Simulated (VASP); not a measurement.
# GeSb4Te7: cell size against the level of theory, part 3 of 5

Wanted: equilibrium cells of GeSb4Te7 at many levels, with their cost. LASPH is on for some levels and off for others; the table marks which. The start is a computed cell from the Materials Project.

VASP 6.6.1, plane waves and PAW; the level of theory is named at each step.

So far. Step 2 (Relaxation with LDA): It ends with a largest force of 0.007 eV/Å and a pressure of 0.01 GPa. The conventional cell has a = 4.240 and c = 23.107 Å. Step 3 (Relaxation with PBEsol): It ends at 30.59 Å³/atom, -6.5 % from the start, with 0.00 GPa left. The conventional cell has a = 4.257 and c = 23.388 Å.

## Step 4: Relaxation with PBE

This step: PBE; plane waves and PAW (Ge_d, Sb, Te) (VASP 6.6.1).

PBE, the usual starting point, adds the gradient of the density.

INCAR reads:

```
SYSTEM = GeSb4Te7
PREC = Accurate
ENCUT = 520
EDIFF = 1E-06
NELM = 100
ISMEAR = -1
SIGMA = 0.05
LREAL = .FALSE.
ALGO = Normal
GGA = PE
NBANDS = 50
LORBIT = 11
LWAVE = .FALSE.
LCHARG = .FALSE.
KPAR = 2
NCORE = 4
IBRION = 2
NSW = 60
ISIF = 3
EDIFFG = -0.01
```

POSCAR reads:

```
GeSb4Te7
1.0
    4.2893002584      0.0000000000      0.0000000000
   -2.1446501292      3.7146429882      0.0000000000
    0.0000000000      0.0000000000     24.6377784500
Ge Sb Te
1 4 7
Direct
    0.0000000000      0.0000000000      0.5000000000
    0.6666666700      0.3333333300      0.9188986200
    0.3333333300      0.6666666700      0.3497515000
    0.3333333300      0.6666666700      0.0811013800
    0.6666666700      0.3333333300      0.6502485000
    0.3333333300      0.6666666700      0.8497318700
    0.6666666700      0.3333333300      0.1502681300
    0.0000000000      0.0000000000      0.7189782900
    0.6666666700      0.3333333300      0.4313943000
    0.3333333300      0.6666666700      0.5686057000
    0.0000000000      0.0000000000      0.0000000000
    0.0000000000      0.0000000000      0.2810217100
```

KPOINTS reads:

```
Automatic mesh
0
Gamma
5 5 1
0 0 0
```

Potentials, in the order of the species: Ge_d, Sb and Te (PBE family, release 64).

The run is started by

```console
mpirun -np 8 vasp_std
```

The program printed:

```text
[banner, memory and clock lines left out]
running    8 mpi-ranks, on    1 nodes
[...]
LDA part: xc-table for (Slater+PW92), standard interpolation
 POSCAR, INCAR and KPOINTS ok, starting setup
[...]
entering main loop
       N       E                     dE             d eps       ncg     rms          rms(c)
DAV:   1     0.550265630370E+03    0.55027E+03   -0.27288E+04   526   0.150E+03
DAV:   2     0.419102290663E+02   -0.50836E+03   -0.48570E+03   540   0.307E+02
DAV:   3    -0.394636061340E+02   -0.81374E+02   -0.77134E+02   616   0.121E+02
DAV:   4    -0.447121293723E+02   -0.52485E+01   -0.51188E+01   596   0.332E+01
[...]
DAV:  14    -0.445912473824E+02   -0.17737E-05   -0.23654E-05   648   0.279E-02    0.131E-02
DAV:  15    -0.445912486152E+02   -0.12328E-05   -0.14834E-05   624   0.163E-02    0.793E-03
DAV:  16    -0.445912488029E+02   -0.18776E-06   -0.13986E-06   408   0.441E-03
   1 F= -.44591249E+02 E0= -.44591011E+02  d E =-.445912E+02
[... from here on, the cycles between the ionic steps are left out ...]
   2 F= -.44600203E+02 E0= -.44600006E+02  d E =-.895457E-02
   3 F= -.44603573E+02 E0= -.44603363E+02  d E =-.123245E-01
   4 F= -.44603568E+02 E0= -.44603358E+02  d E =-.123192E-01
   5 F= -.44604007E+02 E0= -.44603791E+02  d E =-.439493E-03
   6 F= -.44604262E+02 E0= -.44604035E+02  d E =-.694327E-03
   7 F= -.44604381E+02 E0= -.44604151E+02  d E =-.118764E-03
   8 F= -.44604430E+02 E0= -.44604197E+02  d E =-.167626E-03
   9 F= -.44604494E+02 E0= -.44604262E+02  d E =-.638572E-04
  10 F= -.44604529E+02 E0= -.44604297E+02  d E =-.987220E-04
  11 F= -.44604530E+02 E0= -.44604298E+02  d E =-.997149E-04
  12 F= -.44604524E+02 E0= -.44604293E+02  d E =-.938205E-04
  13 F= -.44604527E+02 E0= -.44604296E+02  d E =-.975484E-04
  14 F= -.44604528E+02 E0= -.44604297E+02  d E =-.983137E-04
  15 F= -.44604565E+02 E0= -.44604335E+02  d E =-.371628E-04
  16 F= -.44604651E+02 E0= -.44604422E+02  d E =-.122382E-03
  17 F= -.44604689E+02 E0= -.44604463E+02  d E =-.160357E-03
  18 F= -.44604690E+02 E0= -.44604463E+02  d E =-.161484E-03
  19 F= -.44604744E+02 E0= -.44604516E+02  d E =-.546513E-04
 trial-energy change:   -0.000055  1 .order   -0.000046   -0.000060   -0.000033
 step:   2.1045(harm=  3.5206)  dis= 0.00143  next Energy=   -44.604751 (dE=-0.610E-04)
 reached required accuracy - stopping structural energy minimisation
```

Wall time 3 min (8 MPI ranks of AMD EPYC 7R43, shared host); peak memory 1.7 GiB; 24 min of CPU time.

Parts of OUTCAR (step 4):

```text
  Total        0.0010818      0.0010818      0.0288789     -0.0000000      0.0000000      0.0000000
  in kB        0.0043508      0.0043508      0.1161432     -0.0000000      0.0000000      0.0000000
  external PRESSURE =       0.0416150 kB  Pullay stress =       0.0000000 kB

 POSITION                                       TOTAL-FORCE (eV/Angst)
 -----------------------------------------------------------------------------------
      4.31357     -0.00000     12.36130         0.000000      0.000000      0.000000
      2.15678      1.24522     22.73478        -0.000000     -0.000000     -0.002205
     -0.00000      2.49044      8.64281         0.000000      0.000000      0.001083
     -0.00000      2.49044      1.98783         0.000000      0.000000      0.002205
      2.15678      1.24522     16.07980        -0.000000     -0.000000     -0.001083
     -0.00000      2.49044     21.02127         0.000000      0.000000      0.002358
      2.15678      1.24522      3.70134        -0.000000     -0.000000     -0.002358
      2.15678      3.73566     17.78009        -0.000000     -0.000000     -0.007918
      2.15678      1.24522     10.67150        -0.000000     -0.000000     -0.006434
     -0.00000      2.49044     14.05111         0.000000      0.000000      0.006434
      2.15678      3.73566      0.00000         0.000000     -0.000000      0.000000
      0.00000      0.00000      6.94252         0.000000      0.000000      0.007918
 -----------------------------------------------------------------------------------
    total drift:                                0.000000      0.000000      0.000000

  FREE ENERGIE OF THE ION-ELECTRON SYSTEM (eV)
  ---------------------------------------------------
  free  energy   TOTEN  =       -44.6047443675 eV

  energy  without entropy=      -44.6042878681  energy(sigma->0) =      -44.60451612

[... 2 parts as in an earlier step ...]

[... 2 further parts left out ...]
[key lines of the parts left out:]
E-fermi :   5.8700
```

The bonds form layers, held to each other by dispersion, which PBE lacks, so the spacing between them is unreliable.

Relaxation path:

```
step  energy less that of the first step (eV)  largest force (eV/Å)  pressure (GPa)  volume (Å³)
   1                                   0.0000                0.1100            0.69       392.56
   2                                  -0.0090                0.0930           -0.35       400.62
   3                                  -0.0123                0.0335            0.00       397.81
   4                                  -0.0123                0.0332           -0.01       397.91
   5                                  -0.0128                0.0253           -0.01       398.01
   6                                  -0.0130                0.0228           -0.02       398.15
   7                                  -0.0131                0.0143            0.01       397.94
   8                                  -0.0132                0.0144            0.04       397.72
   9                                  -0.0132                0.0112            0.02       397.86
  10                                  -0.0133                0.0142            0.00       398.05
  11                                  -0.0133                0.0159            0.01       398.08
  12                                  -0.0133                0.0191           -0.01       398.14
  13                                  -0.0133                0.0171           -0.01       398.10
  14                                  -0.0133                0.0165           -0.01       398.09
  15                                  -0.0133                0.0146            0.00       398.11
  16                                  -0.0134                0.0120            0.00       398.18
  17                                  -0.0134                0.0128            0.01       398.31
  18                                  -0.0134                0.0116            0.01       398.27
  19                                  -0.0135                0.0079            0.00       398.38
```

```
conventional cell, symmetrised  before   after  change
                         a (Å)   4.289   4.314  +0.6 %
                         b (Å)   4.289   4.314  +0.6 %
                         c (Å)  24.638  24.723  +0.3 %
              volume (Å³/atom)   32.71   33.20  +1.5 %
```

The atoms that moved most (Å, as changes of fractional coordinates times the final cell):

```
atom     dx     dy      dz  length
 Sb4  0.000  0.000  -0.017   0.017
 Sb2  0.000  0.000   0.017   0.017
 Te6  0.000  0.000   0.014   0.014
 Te7  0.000  0.000  -0.014   0.014
Te10  0.000  0.000  -0.006   0.006
 Te9  0.000  0.000   0.006   0.006
 Te8  0.000  0.000   0.005   0.005
Te12  0.000  0.000  -0.005   0.005
```

Final coordinates:

```cif
data_structure
_symmetry_space_group_name_H-M 'P 1'
_symmetry_Int_Tables_number 1
_cell_length_a 4.3136
_cell_length_b 4.3136
_cell_length_c 24.7226
_cell_angle_alpha 90.000
_cell_angle_beta 90.000
_cell_angle_gamma 120.000
_cell_volume 398.38
loop_
_atom_site_label
_atom_site_type_symbol
_atom_site_fract_x
_atom_site_fract_y
_atom_site_fract_z
_atom_site_occupancy
Ge1 Ge 0.00000 0.00000 0.50000 1
Sb2 Sb 0.66667 0.33333 0.91959 1
Sb3 Sb 0.33333 0.66667 0.34959 1
Sb4 Sb 0.33333 0.66667 0.08041 1
Sb5 Sb 0.66667 0.33333 0.65041 1
Te6 Te 0.33333 0.66667 0.85029 1
Te7 Te 0.66667 0.33333 0.14971 1
Te8 Te 0.00000 0.00000 0.71918 1
Te9 Te 0.66667 0.33333 0.43165 1
Te10 Te 0.33333 0.66667 0.56835 1
Te11 Te 0.00000 0.00000 0.00000 1
Te12 Te 0.00000 0.00000 0.28082 1
```

It ends at 33.20 Å³/atom, +1.5 % from the start, with 0.00 GPa left. The conventional cell has a = 4.314 and c = 24.723 Å.

## Step 5: Relaxation with r2SCAN

This step: r2SCAN; plane waves and PAW (Ge_d, Sb, Te) (VASP 6.6.1).

r2SCAN adds the kinetic-energy density, costs more than a GGA and is run with LASPH.

INCAR, as its differences from that of step 4:

```diff
@@ -9,3 +9,4 @@
 ALGO = Normal
-GGA = PE
+METAGGA = R2SCAN
+LASPH = .TRUE.
 NBANDS = 50
```

POSCAR is that of step 4.

KPOINTS is that of step 4.

The run is started by

```console
mpirun -np 8 vasp_std
```

The program printed:

```text
[banner, memory and clock lines left out]
running    8 mpi-ranks, on    1 nodes
[...]
[... a notice as in an earlier step ...]

 LDA part: xc-table for (None), standard interpolation
 POSCAR, INCAR and KPOINTS ok, starting setup
[...]
entering main loop
       N       E                     dE             d eps       ncg     rms          rms(c)
DAV:   1     0.304305647025E+03    0.30431E+03   -0.28189E+04   526   0.155E+03
DAV:   2    -0.218584675691E+03   -0.52289E+03   -0.49947E+03   540   0.317E+02
DAV:   3    -0.301761968564E+03   -0.83177E+02   -0.78808E+02   614   0.125E+02
DAV:   4    -0.306964157694E+03   -0.52022E+01   -0.50813E+01   588   0.337E+01
[...]
DAV:  14    -0.296015027784E+03    0.17382E-05   -0.32063E-05   704   0.262E-02    0.571E-02
DAV:  15    -0.296015031548E+03   -0.37634E-05   -0.23596E-05   540   0.191E-02    0.146E-02
DAV:  16    -0.296015031193E+03    0.35453E-06   -0.13922E-06   360   0.647E-03
   1 F= -.29601503E+03 E0= -.29601494E+03  d E =-.296015E+03
[... from here on, the cycles between the ionic steps are left out ...]
   2 F= -.29601617E+03 E0= -.29601607E+03  d E =-.113503E-02
   3 F= -.29601628E+03 E0= -.29601618E+03  d E =-.124719E-02
   4 F= -.29601698E+03 E0= -.29601689E+03  d E =-.702744E-03
   5 F= -.29601701E+03 E0= -.29601692E+03  d E =-.728468E-03
   6 F= -.29601703E+03 E0= -.29601695E+03  d E =-.756471E-03
   7 F= -.29601764E+03 E0= -.29601755E+03  d E =-.605923E-03
   8 F= -.29601855E+03 E0= -.29601847E+03  d E =-.151597E-02
   9 F= -.29601888E+03 E0= -.29601880E+03  d E =-.184672E-02
  10 F= -.29601899E+03 E0= -.29601890E+03  d E =-.195214E-02
  11 F= -.29601972E+03 E0= -.29601964E+03  d E =-.735209E-03
  12 F= -.29602022E+03 E0= -.29602015E+03  d E =-.123409E-02
  13 F= -.29602040E+03 E0= -.29602033E+03  d E =-.181166E-03
  14 F= -.29602050E+03 E0= -.29602043E+03  d E =-.281598E-03
  15 F= -.29602072E+03 E0= -.29602065E+03  d E =-.213501E-03
  16 F= -.29602073E+03 E0= -.29602066E+03  d E =-.226407E-03
  17 F= -.29602097E+03 E0= -.29602091E+03  d E =-.245802E-03
  18 F= -.29602123E+03 E0= -.29602117E+03  d E =-.505354E-03
  19 F= -.29602133E+03 E0= -.29602127E+03  d E =-.974735E-04
  20 F= -.29602135E+03 E0= -.29602129E+03  d E =-.117906E-03
[...]
reached required accuracy - stopping structural energy minimisation
```

Elapsed: 15 min, on 8 MPI ranks; peak memory 2.1 GiB; 1.9 h of CPU time.

OUTCAR, selected parts (step 5):

```text
  Total        0.1031971      0.1031971     -0.0197789     -0.0000000     -0.0000000      0.0000000
  in kB        0.4174850      0.4174850     -0.0800158     -0.0000000     -0.0000000      0.0000000
  external PRESSURE =       0.2516514 kB  Pullay stress =       0.0000000 kB

 POSITION                                       TOTAL-FORCE (eV/Angst)
 -----------------------------------------------------------------------------------
     -0.00000      0.00000     12.45962        -0.000000     -0.000000     -0.000000
      2.14193      1.23665     22.93243         0.000000     -0.000000     -0.008745
     -0.00000      2.47329      8.74896        -0.000000      0.000000      0.007291
     -0.00000      2.47329      1.98681        -0.000000      0.000000      0.008745
      2.14193      1.23665     16.17028         0.000000     -0.000000     -0.007291
     -0.00000      2.47329     21.22907        -0.000000      0.000000      0.007729
      2.14193      1.23665      3.69016         0.000000     -0.000000     -0.007729
      4.28387     -0.00000     17.85753         0.000000     -0.000000     -0.001915
      2.14193      1.23665     10.77806         0.000000     -0.000000     -0.003369
     -0.00000      2.47329     14.14118        -0.000000      0.000000      0.003369
     -0.00000      0.00000      0.00000        -0.000000      0.000000     -0.000000
     -0.00000      0.00000      7.06171        -0.000000      0.000000      0.001915
 -----------------------------------------------------------------------------------
    total drift:                                0.000000      0.000000     -0.000000

  FREE ENERGIE OF THE ION-ELECTRON SYSTEM (eV)
  ---------------------------------------------------
  free  energy   TOTEN  =      -296.0213523565 eV

  energy  without entropy=     -296.0212247062  energy(sigma->0) =     -296.02128853

[... 2 parts as in an earlier step ...]

[... 2 further parts left out ...]
[key lines of the parts left out:]
E-fermi :   5.9304
```

The bonds form layers, held to each other by dispersion, which r2SCAN holds only at short range, so the spacing between them may come out too wide.

The steps of the relaxation:

```
step  energy less that of the first step (eV)  largest force (eV/Å)  pressure (GPa)  volume (Å³)
   1                                   0.0000                0.0717           -0.05       392.56
   2                                  -0.0011                0.0426            0.06       392.02
   3                                  -0.0012                0.0366            0.10       391.82
   4                                  -0.0019                0.0422            0.00       392.73
   5                                  -0.0020                0.0523           -0.06       393.31
   6                                  -0.0020                0.0480           -0.03       393.09
   7                                  -0.0026                0.0386           -0.03       393.19
   8                                  -0.0035                0.0267           -0.01       393.41
   9                                  -0.0039                0.0622            0.02       393.84
  10                                  -0.0040                0.0488            0.02       393.69
  11                                  -0.0047                0.0426            0.00       394.17
  12                                  -0.0052                0.0420           -0.02       395.01
  13                                  -0.0054                0.0272            0.10       394.80
  14                                  -0.0055                0.0169            0.05       394.88
  15                                  -0.0057                0.0220           -0.03       396.00
  16                                  -0.0057                0.0197           -0.01       395.79
  17                                  -0.0059                0.0145           -0.02       395.93
  18                                  -0.0062                0.0196           -0.04       396.35
  19                                  -0.0063                0.0131            0.00       396.18
  20                                  -0.0063                0.0087            0.03       396.04
```

```
conventional cell, symmetrised  before   after  change
                         a (Å)   4.289   4.284  -0.1 %
                         b (Å)   4.289   4.284  -0.1 %
                         c (Å)  24.638  24.919  +1.1 %
              volume (Å³/atom)   32.71   33.00  +0.9 %
```

The atoms that moved most (Å, as changes of fractional coordinates times the final cell):

```
atom     dx     dy      dz  length
Te12  0.000  0.000   0.059   0.059
 Te8  0.000  0.000  -0.059   0.059
 Te6  0.000  0.000   0.054   0.054
 Te7  0.000  0.000  -0.054   0.054
 Sb2  0.000  0.000   0.034   0.034
 Sb4  0.000  0.000  -0.034   0.034
 Sb3  0.000  0.000   0.033   0.033
 Sb5  0.000  0.000  -0.033   0.033
```

Final coordinates:

```xyz
12
Lattice="4.2839 0.0000 0.0000 -2.1419 3.7099 0.0000 0.0000 0.0000 24.9192" Properties=species:S:1:pos:R:3 pbc="T T T"
Ge    0.0000    0.0000   12.4596
Sb    2.1419    1.2366   22.9324
Sb    0.0000    2.4733    8.7490
Sb    0.0000    2.4733    1.9868
Sb    2.1419    1.2366   16.1703
Te    0.0000    2.4733   21.2291
Te    2.1419    1.2366    3.6902
Te    0.0000    0.0000   17.8575
Te    2.1419    1.2366   10.7781
Te    0.0000    2.4733   14.1412
Te    0.0000    0.0000    0.0000
Te    0.0000    0.0000    7.0617
```

It ends at 33.00 Å³/atom, +0.9 % from the start, with 0.03 GPa left. The conventional cell has a = 4.284 and c = 24.919 Å.

(Continued in part 4 of 5.)

[Lines on the potential files, build, host, timing and source positions are cut from VASP's logs without a mark.]

[Logs are printed without paths, hosts, clocks, repeated set-up lines and the standing remarks that a program may print on its own settings, such as how far it seeks lower states.]

[Hosts, paths, dates, database ids (printed as entryN), source tags and the programs' standing remarks are cut or masked in the printed files.]

[A measured line is paired with the nearest computed mode of its activity, which favours agreement.]

[In band tables of VASP the shares of atoms and orbitals are scaled to a sum of 1 inside the atoms' spheres.]
